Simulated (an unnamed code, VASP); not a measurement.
# BiTeI: VASP beside the unnamed code, part 3 of 3

Wanted: the spread between two codes on one cell, functional and k mesh. The cell is taken from a series of VASP runs on this material, whose earlier steps may have relaxed, scaled or displaced it; both programs get it as it stands.

VASP 6.6.1 and the unnamed code.

So far. Step 4 (Differences): The forces differ by 5.2 meV/Å r.m.s., which is 5.3 % of the r.m.s. force of 0.10 eV/Å (both taken over all components). Among the levels compared at these points, filled levels agree within 8 meV and empty ones within 24 meV.

## (5) VASP: band structure, PBE0

Level of this step: PBE0; plane waves and PAW (Bi_d, I, Te) (VASP).

The same path points are solved in both programs, so levels can be compared one by one.

The run reads the wave functions of an earlier VASP run, which isn't shown here.

INCAR

```
SYSTEM = BiTeI
PREC = Accurate
ENCUT = 350
EDIFF = 1E-06
NELM = 100
ISMEAR = 0
SIGMA = 0.03
LREAL = .FALSE.
ALGO = Normal
LHFCALC = .TRUE.
AEXX = 0.25
GGA = PE
LASPH = .TRUE.
NBANDS = 20
PRECFOCK = Fast
HFRCUT = -1
LORBIT = 11
LWAVE = .FALSE.
LCHARG = .FALSE.
KPAR = 4
```

POSCAR

```
BiTeI
1.0
    4.3956872641      0.0000000000      0.0000000000
   -2.1978436321      3.8067768378      0.0000000000
    0.0000000000      0.0000000000      7.2227183500
Bi I Te
1 1 1
Direct
    0.0000000000      0.0000000000      0.9213350900
    0.3333333333      0.6666666667      0.2110858600
    0.6666666667      0.3333333333      0.6868790400
```

KPOINTS

```
Automatic mesh
0
Gamma
4 4 2
0 0 0
```

KPOINTS_OPT

```
Line mode
10
Line-mode
Reciprocal
  0.00000000   0.00000000   0.00000000 GAMMA
  0.50000000   0.00000000   0.00000000 M

  0.50000000   0.00000000   0.00000000 M
  0.33333333   0.33333333   0.00000000 K

  0.33333333   0.33333333   0.00000000 K
  0.00000000   0.00000000   0.00000000 GAMMA

  0.00000000   0.00000000   0.00000000 GAMMA
  0.00000000   0.00000000   0.50000000 A

  0.00000000   0.00000000   0.50000000 A
  0.50000000   0.00000000   0.50000000 L

  0.50000000   0.00000000   0.50000000 L
  0.33333333   0.33333333   0.50000000 H

  0.33333333   0.33333333   0.50000000 H
  0.00000000   0.00000000   0.50000000 A

  0.50000000   0.00000000   0.50000000 L
  0.50000000   0.00000000   0.00000000 M

  0.33333333   0.33333333   0.00000000 K
  0.33333333   0.33333333   0.50000000 H
```

PAW data sets: Bi_d, I and Te (PBE family, release 64).

Run with:

```
mpirun -np 4 vasp_std
```

Numbers of over 12 decimals in the logs are rounded to 6 here.

Output:

```text
[banner, memory and clock lines left out]
running    4 mpi-ranks, on    1 nodes
[...]
LDA part: xc-table for (Slater+PW92), standard interpolation
 found WAVECAR, reading the header
 POSCAR, INCAR and KPOINTS ok, starting setup
[...]
HFRCUT set to (new)   9.737529
 reading WAVECAR
 the WAVECAR file was read successfully
 initial charge from wavefunction
 entering main loop
       N       E                     dE             d eps       ncg     rms          rms(c)
DAV:   1    -0.131170292358E+02   -0.13117E+02   -0.24328E+00   356   0.139E+01    0.110E+01
DAV:   2    -0.131447228227E+02   -0.27694E-01   -0.12669E-01   372   0.206E+00    0.755E+00
DAV:   3    -0.131387915390E+02    0.59313E-02   -0.15431E-02   476   0.884E-01    0.477E+00
DAV:   4    -0.131379667087E+02    0.82483E-03   -0.60205E-03   376   0.466E-01    0.292E+00
[...]
DAV:  10    -0.131378378650E+02   -0.18028E-05   -0.13336E-06   256   0.701E-03    0.139E-01
DAV:  11    -0.131378392143E+02   -0.13494E-05   -0.67351E-07   228   0.566E-03    0.833E-02
DAV:  12    -0.131378400925E+02   -0.87813E-06   -0.32010E-07   216   0.389E-03
   1 F= -.13137840E+02 E0= -.13137840E+02  d E =-.141610E-15
 Start KPOINTS_OPT (optional k-point list driver)
k-point batch [1-8\90]
       N       E                     dE             ncg
DAV:   1    -0.134477017536E+03   -0.21015E+04      336
DAV:   2    -0.185862776449E+04   -0.17242E+04      372
DAV:   3    -0.205871364812E+04   -0.20009E+03      360
DAV:   4    -0.206804456635E+04   -0.93309E+01      416
DAV:   5    -0.206827702817E+04   -0.23246E+00      452
DAV:   6    -0.206828121317E+04   -0.41850E-02      448
DAV:   7    -0.206828127813E+04   -0.64965E-04      452
DAV:   8    -0.206828127895E+04   -0.81708E-06      276
[...]
k-point batch [89-90\90]
       N       E                     dE             ncg
DAV:   1     0.422870513105E+04   -0.14640E+04       80
DAV:   2     0.381436630257E+04   -0.41434E+03       92
DAV:   3     0.376956281754E+04   -0.44803E+02       92
DAV:   4     0.376772423760E+04   -0.18386E+01      120
DAV:   5     0.376769441443E+04   -0.29823E-01      112
DAV:   6     0.376769366468E+04   -0.74975E-03      124
DAV:   7     0.376769365320E+04   -0.11488E-04      104
DAV:   8     0.376769365305E+04   -0.14185E-06       72
```

From OUTCAR (step 5):

```text
 POSITION                                       TOTAL-FORCE (eV/Angst)
 -----------------------------------------------------------------------------------
      0.00000      0.00000      6.65454         0.000000     -0.000000     -0.146052
     -0.00000      2.53785      1.52461        -0.000000      0.000000     -0.099777
      2.19784      1.26893      4.96113        -0.000000     -0.000000      0.245829
 -----------------------------------------------------------------------------------
    total drift:                               -0.000002     -0.000002     -0.000932

  FREE ENERGIE OF THE ION-ELECTRON SYSTEM (eV)
  ---------------------------------------------------
  free  energy   TOTEN  =       -13.1378400925 eV

  energy  without entropy=      -13.1378400925  energy(sigma->0) =      -13.13784009

[... 2 parts as in an earlier step ...]

[... 1 further part left out ...]
[key lines of the parts left out:]
E-fermi :   2.9955
```

The k-mesh is coarse for unscreened exact exchange, which converges slowly with it.

## (6) the unnamed code: band structure, PBE0

The same cell, functional, mesh and smearing now go to the unnamed code, which takes its cutoff from its data sets.

The cell is taken from a series of VASP runs on this material, whose earlier steps may have relaxed, scaled or displaced it; both programs get it as it stands.

input.yaml

```yaml
crystal:
  lattice:
    - [4.3956872641, 0.0, 0.0]
    - [-2.1978436321, 3.8067768378, 0.0]
    - [0.0, 0.0, 7.22271835]
  atoms:
    - { symbol: Bi, position: [0.0, 0.0, 0.92133509] }
    - { symbol: I, position: [0.3333333333, 0.6666666667, 0.21108586] }
    - { symbol: Te, position: [0.6666666667, 0.3333333333, 0.68687904] }
hamiltonian:
  xc: pbe0
  pseudopotentials: { kind: paw }
kpoints:
  mp_grid: { grid: [4, 4, 2] }
  band_path:
    path:
      - [0.0, 0.0, 0.0]
      - [0.44444, 0.0, 0.0]
      - [0.38889, 0.22222, 0.0]
      - [0.18519, 0.18519, 0.0]
      - [0.0, 0.0, 0.11111]
      - [0.0, 0.0, 0.5]
      - [0.44444, 0.0, 0.5]
      - [0.38889, 0.22222, 0.5]
      - [0.18519, 0.18519, 0.5]
      - [0.03704, 0.03704, 0.5]
      - [0.5, 0.0, 0.38889]
      - [0.33333, 0.33333, 0.0]
      - [0.33333, 0.33333, 0.5]
    npoints: 1
scf:
  occupations: { method: gaussian, width: 0.03 }
  n_extra_bands: 7
output:
  forces: true
  stress: true
  eigenvalues: true
  write_density: true
  write_potential: true
  elf: true
  volumetric_format: npy
```

Run with:

```
dft run input.yaml --threads 4 --pin off --max-ram 9216MiB --backend cpu --events-out ev --progress --plain --runs-dir out
```

Output:

```text
[...]
Crystal: 3 atoms, lattice volume = 120.861 Å³
Basis set: ecut = 420 eV, 2347 PW (Γ), exchange–correlation on 60×60×100 points (8 copies of the dense FFT grid, shifted against one another)
Bands: 31, of which v1, the nominal top of the filled ones, is band 24 counted from 1 (23 counted from 0)
Symmetry: 6 space group operations
[...]
k-points: 8 of 32 (time reversal used)
[...]
P = ⅓ Tr σ = -0.4957 GPa (-4.957 kbar)
--- Band table (eV; the first three rows and the last of 8) ---
  k-point 0: bands = [... 20 lower, 4.0433, 4.6501, 4.6501, 4.7235, 8.2326, 8.7859, 8.7859, 12.7672, ... 3 higher]
  k-point 1: bands = [... 20 lower, 3.9737, 4.7820, 4.7820, 5.4476, 7.8961, 8.6041, 8.6041, 12.7405, ... 3 higher]
  k-point 2: bands = [... 20 lower, 3.1691, 4.4023, 4.6719, 5.0933, 8.4769, 9.3143, 9.6999, 12.0763, ... 3 higher]
  k-point 7: bands = [... 20 lower, 2.3907, 4.0297, 4.3023, 5.0597, 8.9500, 9.7505, 9.8774, 12.7231, ... 3 higher]
[key lines of the parts left out:]
Free energy (F): -26898.481319 eV
Fermi energy:    6.671816 eV
```

Elapsed: 47 s, on 4 threads of Arm Neoverse V2, shared host; peak memory 1.4 GiB; 2.9 min of CPU time.

## (7) Comparison

The two programs side by side:

```
                     quantity  unnamed  VASP  difference
gap over the path points (eV)   2.352  2.317      +0.034
```

Forces (eV/Å; atoms numbered as in POSCAR):

```
atom       unnamed x, y, z          VASP x, y, z
 Bi1  0.000, 0.000, -0.133  0.000, 0.000, -0.146
  I2  0.000, 0.000, -0.099  0.000, 0.000, -0.100
 Te3   0.000, 0.000, 0.232   0.000, 0.000, 0.246
```

Levels at points of the path, from each program's valence-band top (eV; 4 filled, then empty):

```
k (reciprocal lattice)                                 unnamed                                    VASP
     0.000 0.000 0.000  -1.50 -0.89 -0.89 -0.82 2.69 3.24 3.24  -1.51 -0.91 -0.91 -0.84 2.67 3.26 3.26
     0.444 0.000 0.000  -2.89 -2.14 -1.03 -0.69 2.94 3.97 5.10  -2.90 -2.15 -1.04 -0.70 2.92 3.97 5.11
     0.389 0.222 0.000  -3.21 -2.06 -1.97 -1.00 4.31 4.53 5.15  -3.22 -2.08 -1.98 -1.01 4.31 4.52 5.15
     0.185 0.185 0.000  -2.30 -1.84 -1.05 -0.57 3.67 4.03 4.21  -2.31 -1.85 -1.05 -0.58 3.66 4.02 4.19
     0.000 0.000 0.111  -1.51 -0.88 -0.88 -0.70 2.65 3.22 3.22  -1.52 -0.89 -0.89 -0.72 2.63 3.23 3.23
     0.000 0.000 0.500  -1.57 -0.76 -0.76 -0.10 2.35 3.06 3.06  -1.59 -0.77 -0.77 -0.10 2.32 3.06 3.06
     0.444 0.000 0.500  -2.75 -1.66 -1.35 -1.34 3.62 3.83 4.43  -2.76 -1.67 -1.36 -1.36 3.62 3.83 4.45
     0.389 0.222 0.500  -3.38 -1.34 -1.15 -0.71 3.51 3.95 4.32  -3.38 -1.35 -1.16 -0.72 3.51 3.94 4.32
     0.185 0.185 0.500  -2.61 -1.61 -1.49 -0.31 3.30 4.31 4.48  -2.61 -1.63 -1.51 -0.31 3.28 4.31 4.47
     0.037 0.037 0.500   -1.65 -1.06 -0.79 0.00 2.50 3.16 3.22   -1.67 -1.07 -0.80 0.00 2.47 3.16 3.22
```

The forces differ by 6.5 meV/Å r.m.s., which is 6.4 % of the r.m.s. force of 0.10 eV/Å (both taken over all components). Among the levels compared at these points, filled levels agree within 18 meV and empty ones within 36 meV.

## (8) Outcome

```yaml
difference_in_gap_over_the_path_points_band_structure_hse06: 0.024 eV
difference_in_gap_over_the_path_points_band_structure_pbe0: 0.034 eV
r_m_s_force_difference_band_structure_pbe0: 6.5 meV/Å
```

In words: The r.m.s. force difference is 6.5 meV/Å (band structure, PBE0), within the 12 meV/Å picked in this series as the mark of a large difference. How closely two codes agree says nothing of how well the functional describes the real material.

[Lines on the potential files, build, host, timing and source positions are cut from VASP's logs without a mark.]

[Logs are printed without paths, hosts, clocks, repeated set-up lines and the standing remarks that a program may print on its own settings, such as how far it seeks lower states.]

[Hosts, paths, dates, database ids (printed as entryN), source tags and the programs' standing remarks are cut or masked in the printed files.]
